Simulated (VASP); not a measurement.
# LiSi2Rh2 (P1) in VASP: a series of runs, part 3 of 3

VASP 6.6.1. The steps go on from the part before.

## Step 5: Single point, r2SCAN

This run uses another cell than the first one, of 13.86 Å³/atom.

Contents of POSCAR:

```
LiSi2Rh2
1.0
    7.1557842130      0.0000000000      0.0000000000
    0.0000000000      6.9129957470      0.0000000000
    0.0000000000      0.0000000000      8.4052072071
Li Si Rh
6 12 12
Direct
   -0.0813607541     -0.0250687265      0.0765715805
    0.4063426053      0.6059890897      0.0304811046
    0.0224992810     -0.0162736973      0.3730306610
    0.5181402750      0.5389559225      0.2929017619
    0.0334973768      0.0241140030      0.7121299752
    0.5042494145      0.5020254788      0.7130817661
    0.6425431320      0.2752063027     -0.0117427206
    0.1871492991      0.3392161786      0.0134440469
    0.7764068668      0.6557793706     -0.0344548317
    0.3189308023      0.9029225865     -0.0372031280
    0.7105021405      0.1369015742      0.3429778623
    0.1393418206      0.3459281746      0.3580637486
    0.8794423941      0.6494290123      0.2978867669
    0.3488925778      0.8335026103      0.3663681244
    0.6531778853      0.1937220923      0.6637670985
    0.1527295915      0.3500653101      0.6793526750
    0.8535332842      0.6843776813      0.6509060235
    0.3740191040      0.8534939433      0.6531665270
    0.3783652384      0.1935051096      0.1681338681
    0.8779610750      0.3204978104      0.1981628720
    0.1367425248      0.6568498183      0.1883951176
    0.5985786984      0.8609147492      0.1514537320
    0.4007946459      0.1262838908      0.4808923683
    0.8378117368      0.4061191563      0.5251982362
    0.1441071963      0.6347031245      0.5313967746
    0.6663839850      0.8186899294      0.4813087768
    0.3567184146      0.1958629876      0.8312704051
    0.8998594435      0.2376249111      0.8489975112
    0.0795719914      0.6594391443      0.8663676957
    0.6407264198      0.8755972405      0.8055839473
```

Contents of INCAR.step1:

```
PREC     = Accurate       # precision mode
ENCUT    = 520            # plane-wave cutoff, eV
ISMEAR   = -1             # smearing method
SIGMA    = 0.05           # smearing width, eV
LREAL    = Auto         
LASPH    = True           # aspherical terms in the spheres
NELM     = 80             # most SCF steps
NBANDS   = 144            # bands
GGA      = PE             # functional
ALGO     = Normal         # electronic algorithm
EDIFF    = 1E-4           # SCF threshold, eV
LWAVE    = True           # write WAVECAR
LCHARG   = False          # write CHGCAR
```

Contents of INCAR.step2:

```
PREC     = Accurate       # precision mode
ENCUT    = 520            # plane-wave cutoff, eV
EDIFF    = 1E-6           # SCF threshold, eV
ISMEAR   = -1             # smearing method
SIGMA    = 0.05           # smearing width, eV
LREAL    = Auto         
LASPH    = True           # aspherical terms in the spheres
NELM     = 80             # most SCF steps
ALGO     = Normal         # electronic algorithm
ISIF     = 2              # what is computed and relaxed
LWAVE    = False          # write WAVECAR
LCHARG   = False          # write CHGCAR
METAGGA  = R2SCAN         # meta-GGA
LMIXTAU  = True         
NBANDS   = 144            # bands
ISTART   = 1
```

Contents of KPOINTS:

```
Automatic mesh
0
Gamma
  1 1 1
```

Command:

```sh
$ cat potpaw_PBE.64/Li_sv/POTCAR potpaw_PBE.64/Si/POTCAR potpaw_PBE.64/Rh_pv/POTCAR > POTCAR
$ cp INCAR.step1 INCAR
$ mpirun -np 1 vasp_gam > vasp.out
$ cp INCAR.step2 INCAR
$ mpirun -np 1 vasp_gam > vasp.out
```

Run time: 14 min. Hardware: 1 thread of Intel Xeon Platinum 8259CL at 2.50GHz (Skylake/Cascade Lake), shared host; peak memory 0.49 GiB.

The run converged. Its results:

```
Free energy   : -425.1530 eV
Largest force : 5.271 eV/Å
```

Forces in eV/Å, atoms in the order of the input:
```
Li   0.681 -0.229 -0.337
Li   1.486 -1.472 -0.663
Li   0.204  0.165  0.213
Li   0.411 -1.194  0.452
Li   0.529 -2.162 -0.910
Li   0.142  0.952 -0.319
Si  -1.561  0.357  0.900
Si  -4.566  1.766  0.169
Si   0.012 -1.290  1.461
Si  -0.669  0.402  0.484
Si  -2.725 -1.576  1.338
Si   1.824 -0.262  0.198
Si  -4.906  0.307  1.904
Si   0.258 -0.518 -1.504
Si  -0.147 -1.134  0.409
Si  -0.925  1.584 -0.955
Si   0.982  0.472  2.408
Si  -0.800 -0.528  0.381
Rh   1.276 -0.157  0.375
Rh   1.392  1.121 -2.354
Rh   4.207  0.215 -0.864
Rh  -0.630 -0.145  0.333
Rh  -0.853  1.254  0.651
Rh  -0.143 -1.941 -0.488
Rh   1.708  1.354 -0.404
Rh  -0.569  1.164 -2.488
Rh   2.004 -1.688 -1.494
Rh   1.243  2.331  0.305
Rh   0.747  0.074 -0.215
Rh  -0.615  0.781  1.015
```

Levels at points of the mesh, in eV from the Fermi level:
| k point | band 119 | band 120 | band 121 | band 122 | band 123 | band 124 | band 125 | band 126 | band 127 | band 128 |
| --- | --- | --- | --- | --- | --- | --- | --- | --- | --- | --- |
| (0.00, 0.00, 0.00) | -0.80 | -0.60 | -0.48 | -0.31 | -0.04 | 0.04 | 0.43 | 0.60 | 0.83 | 0.89 |

Caveat: the k points lie up to 0.91 Å⁻¹ apart, too coarse for converged energies, forces and pressures; the cutoff is under 1.25 times the usual one of these potentials, so pressure, stress and relaxed cells hold a basis-set (Pulay) error; the atoms stand as in a frame of molecular dynamics; the PAW data sets were made with another functional, which shifts forces and pressure a little.

## Step 6: Single point, r2SCAN

This run uses another cell than the first one, of 13.86 Å³/atom.

Contents of POSCAR:

```
LiSi2Rh2
1.0
    7.1557842130      0.0000000000      0.0000000000
    0.0000000000      6.9129957470      0.0000000000
    0.0000000000      0.0000000000      8.4052072071
Li Si Rh
6 12 12
Direct
   -0.0907238090     -0.0333429975      0.0485532349
    0.4139867710      0.5142488337     -0.0589991404
    0.0462702606      0.0264863464      0.3243108626
    0.5625798487      0.4929990014      0.3191592942
    0.0006428366      0.0079415643      0.6280987333
    0.5268884427      0.5279766014      0.6088606591
    0.6534993036      0.1756836029     -0.0036524977
    0.1263034174      0.3793001032      0.0103507264
    0.8062009457      0.6275426977      0.0323608917
    0.2734151760      0.9401568058     -0.0252224597
    0.6502851206      0.1373210739      0.3572428289
    0.2227848063      0.3644874223      0.3275945414
    0.8545394632      0.6286420763      0.3332933896
    0.3698266914      0.8129615880      0.3518771075
    0.6551902434      0.1691451930      0.6879425882
    0.1404458226      0.3901203037      0.6499423352
    0.8572505567      0.6649071066      0.6983765962
    0.3521067608      0.8390139691      0.6586155301
    0.3958196496      0.1768408436      0.1527505472
    0.8927882409      0.3268915652      0.1685621740
    0.1489843696      0.6413138619      0.1918334623
    0.5851909274      0.8300019572      0.1660637228
    0.3700083626      0.1475337231      0.5164417596
    0.8463363092      0.3475338461      0.5128368515
    0.1352751804      0.6625636942      0.5056270352
    0.6504667918      0.8484165497      0.4800000643
    0.3656622282      0.1974831245      0.8102477229
    0.9224146234      0.2738176139      0.8312585077
    0.0846168613      0.6792279602      0.8893058572
    0.6367156784      0.8856941656      0.8372072010
```

Contents of INCAR.step1:

```
SYSTEM = LiSi2Rh2
  ALGO = Normal
  EDIFF = 1E-4
  ENCUT = 520
  GGA = PE
  ISMEAR = -1
  LASPH = .True.
  LCHARG = .False.
  LREAL = Auto
  LWAVE = .True.
  NBANDS = 144
  NELM = 60
  PREC = Accurate
  SIGMA = 0.05
```

Contents of INCAR.step2:

```
SYSTEM = LiSi2Rh2
  ALGO = Normal
  EDIFF = 1E-6
  ENCUT = 520
  ISIF = 2
  ISMEAR = -1
  ISTART = 1
  LASPH = .True.
  LCHARG = .False.
  LMIXTAU = .True.
  LREAL = Auto
  LWAVE = .False.
  METAGGA = R2SCAN
  NBANDS = 144
  NELM = 60
  PREC = Accurate
  SIGMA = 0.05
```

Contents of KPOINTS:

```
k-points
0
Gamma
  1 1 1
  0 0 0
```

Potentials or basis: VASP PAW PBE potentials, release 64 (Li_sv, Si, Rh_pv).

Command:

```sh
$ cat potpaw_PBE.64/Li_sv/POTCAR potpaw_PBE.64/Si/POTCAR potpaw_PBE.64/Rh_pv/POTCAR > POTCAR
$ cp INCAR.step1 INCAR
$ mpirun -np 1 vasp_gam > vasp.out
$ cp INCAR.step2 INCAR
$ mpirun -np 1 vasp_gam > vasp.out
```

Run time: 14 min. Hardware: 1 thread of Intel Xeon Platinum 8259CL at 2.50GHz (Skylake/Cascade Lake), shared host; peak memory 0.49 GiB.

It converged, with:

```yaml
Free_energy: -426.1053 eV
Largest_force: 3.834 eV/Å
```

Forces in eV/Å, atoms in the order of the input:
```
Li   0.839 -0.126  0.076
Li   1.305  1.002  0.066
Li   0.082 -0.308  0.148
Li  -0.653 -0.375 -0.753
Li   0.106 -0.090  0.339
Li  -0.407 -0.621  0.429
Si  -0.236  0.994 -0.420
Si   3.418 -1.654 -0.533
Si  -0.816 -0.409 -0.404
Si   0.537 -0.633  0.231
Si   0.771  0.304 -1.236
Si  -1.253 -0.276  0.687
Si   0.516  1.488  0.368
Si  -1.559  0.923  1.179
Si  -0.148  0.486 -0.488
Si   2.053 -2.061  0.612
Si  -1.049 -0.437 -1.195
Si   0.369  0.781  0.802
Rh  -1.147  0.572  0.530
Rh  -2.755  0.100  1.494
Rh   0.755  1.211 -0.050
Rh   1.359 -0.440 -1.720
Rh  -0.621 -0.452 -2.812
Rh  -0.471  1.559 -0.561
Rh  -0.779  0.733  1.154
Rh   1.771 -1.962  1.929
Rh  -1.137  0.149  2.515
Rh  -1.048  0.677  0.520
Rh   0.113  0.882 -2.056
Rh   0.085 -2.016 -0.848
```

Levels at points of the mesh, in eV from the Fermi level:
```
           k point  band 121  band 122  band 123  band 124  band 125  band 126
(0.00, 0.00, 0.00)     -0.48     -0.30     -0.14      0.14      0.25      0.42
```

Caveat: the k points lie up to 0.91 Å⁻¹ apart, too coarse for converged energies, forces and pressures; the cutoff is under 1.25 times the usual one of these potentials, so pressure, stress and relaxed cells hold a basis-set (Pulay) error; the atoms stand as in a frame of molecular dynamics; the PAW data sets were made with another functional, which shifts forces and pressure a little.

## Step 7: Single point, r2SCAN

This run uses another cell than the first one, of 13.95 Å³/atom.

Contents of POSCAR:

```
LiSi2Rh2
1.0
    7.0000120000      0.0000000000      0.0000000000
    0.0000000000      6.9792520000      0.0000000000
    0.0000000000      0.0000000000      8.5643800000
Li Si Rh
6 12 12
Direct
   -0.0008714271     -0.0093849599      0.1172997929
    0.4920705850      0.5261308805      0.0258746109
    0.0018285683      0.0251459612      0.4099187565
    0.4899277316      0.5361606086      0.3447184735
    0.0206713931      0.0176953060      0.6810417100
    0.5370847936      0.4968297462      0.6524348523
    0.6398417603      0.1910806488     -0.0028840383
    0.1326712011      0.3359672355      0.0187287346
    0.8031843374      0.6270299453     -0.0063402138
    0.3171851705      0.8919580494      0.0029307434
    0.6522274533      0.1372926497      0.3312090309
    0.1213283634      0.3800550546      0.3634005030
    0.8574128159      0.6689971934      0.3125270014
    0.3571422449      0.8724717205      0.3091525598
    0.6534417370      0.1337535885      0.6674738860
    0.1603997250      0.3355230618      0.6476359059
    0.8823984873      0.6853313220      0.6513022542
    0.3698279374      0.8437580417      0.7056669601
    0.3557136759      0.1855786265      0.1564386447
    0.8643556611      0.3477879864      0.1903348520
    0.1541140215      0.6371169862      0.1733225289
    0.6281703517      0.8703511494      0.1455096574
    0.3550565342      0.0977325364      0.5160210079
    0.8234843026      0.3709996429      0.5074272744
    0.1904425307      0.6857898239      0.5214738253
    0.6548274489      0.8343014409      0.4810972890
    0.3454565506      0.1547300484      0.8326697321
    0.8603699537      0.3191316204      0.8459690018
    0.1292426356      0.6222729886      0.8559171826
    0.6597131548      0.8648634553      0.8175839932
```

Contents of INCAR.step1:

```
SYSTEM = LiSi2Rh2
PREC = Accurate
ENCUT = 520
ISMEAR = -1
SIGMA = 0.05
LREAL = Auto
LASPH = .True.
NELM = 100
NBANDS = 144
GGA = PE
ALGO = Normal
EDIFF = 1E-4
LWAVE = .True.
LCHARG = .False.
```

Contents of INCAR.step2:

```
SYSTEM = LiSi2Rh2
PREC = Accurate
ENCUT = 520
EDIFF = 1E-6
ISMEAR = -1
SIGMA = 0.05
LREAL = Auto
LASPH = .True.
NELM = 100
ALGO = Normal
ISIF = 2
LWAVE = .False.
LCHARG = .False.
METAGGA = R2SCAN
LMIXTAU = .True.
NBANDS = 144
ISTART = 1
```

Contents of KPOINTS:

```
Automatic mesh
0
Gamma
  1 1 1
  0 0 0
```

Command:

```sh
$ cat potpaw_PBE.64/Li_sv/POTCAR potpaw_PBE.64/Si/POTCAR potpaw_PBE.64/Rh_pv/POTCAR > POTCAR
$ cp INCAR.step1 INCAR
$ mpirun -np 1 vasp_gam > vasp.out
$ cp INCAR.step2 INCAR
$ mpirun -np 1 vasp_gam > vasp.out
```

Wall time 14 min (1 thread of Intel Xeon Platinum 8259CL at 2.50GHz (Skylake/Cascade Lake), shared host); peak memory 0.49 GiB.

The run converged. Its results:

- Free energy: -429.0273 eV
- Largest force: 2.090 eV/Å

Forces in eV/Å, atoms in the order of the input:
```
Li  -0.567 -0.124 -0.600
Li  -1.013 -0.151 -0.264
Li  -0.088 -0.121 -0.167
Li   0.059 -0.847 -0.173
Li  -0.103 -0.354  0.787
Li  -0.497  0.216  0.581
Si  -1.169 -1.504  0.860
Si  -0.504  0.860 -0.958
Si   1.828 -0.225 -0.535
Si  -0.150 -1.353  0.463
Si  -0.300  0.426  0.605
Si   1.722 -0.625  0.009
Si  -0.038 -0.299 -0.057
Si  -0.802 -0.306  0.205
Si   0.197  0.982 -0.914
Si  -0.781  1.459  0.034
Si  -0.066 -0.997 -0.277
Si  -0.616 -0.674 -0.457
Rh   0.750 -0.514  1.551
Rh  -0.572  0.164 -0.990
Rh   0.143  0.777  0.692
Rh   0.295 -0.251 -0.265
Rh  -0.222  1.330 -0.521
Rh   0.524  0.544  0.701
Rh  -0.570 -0.390 -0.205
Rh   0.109  0.164 -0.146
Rh   0.473  0.511  0.158
Rh   0.781  0.731 -0.551
Rh   0.212  0.762 -0.802
Rh   0.965 -0.192  1.235
```

Levels at points of the mesh, in eV from the Fermi level:
| k point | band 121 | band 122 | band 123 | band 124 | band 125 | band 126 |
| --- | --- | --- | --- | --- | --- | --- |
| (0.00, 0.00, 0.00) | -0.31 | -0.23 | -0.08 | 0.08 | 0.26 | 0.41 |

Caveat: the k points lie up to 0.90 Å⁻¹ apart, too coarse for converged energies, forces and pressures; the cutoff is under 1.25 times the usual one of these potentials, so pressure, stress and relaxed cells hold a basis-set (Pulay) error; the PAW data sets were made with another functional, which shifts forces and pressure a little.

## Step 8: The runs side by side

| cell | largest force (eV/Å) |
| --- | --- |
| a = 6.946, b = 6.982, c = 8.367 Å, 30 atoms, atomic positions A | 2.47 |
| a = 7.156, b = 6.913, c = 8.405 Å, 30 atoms, atomic positions B | 4.32 |
| a = 7.156, b = 6.913, c = 8.405 Å, 30 atoms, atomic positions C | 4.65 |
| a = 7.156, b = 6.913, c = 8.405 Å, 30 atoms, atomic positions D | 5.27 |
| a = 7.156, b = 6.913, c = 8.405 Å, 30 atoms, atomic positions E | 3.83 |
| a = 7.000, b = 6.979, c = 8.564 Å, 30 atoms, atomic positions F | 2.09 |

Alike in all rows: task single point; level r2SCAN; potentials or basis VASP PAW PBE potentials, release 64 (Li_sv, Si, Rh_pv); no spin polarisation; k mesh 1 × 1 × 1; cutoff (eV) 520; smearing fermi-dirac 0.05 eV.

Caveats: all runs use coarse meshes; the cutoff is under 1.25 times the usual one of these potentials, so pressure, stress and relaxed cells hold a basis-set (Pulay) error; the PAW data sets were made with another functional, which shifts forces and pressure a little; the atoms stand as in a frame of molecular dynamics (at least some runs).

Absolute energies hang on the potentials; compare differences alone.
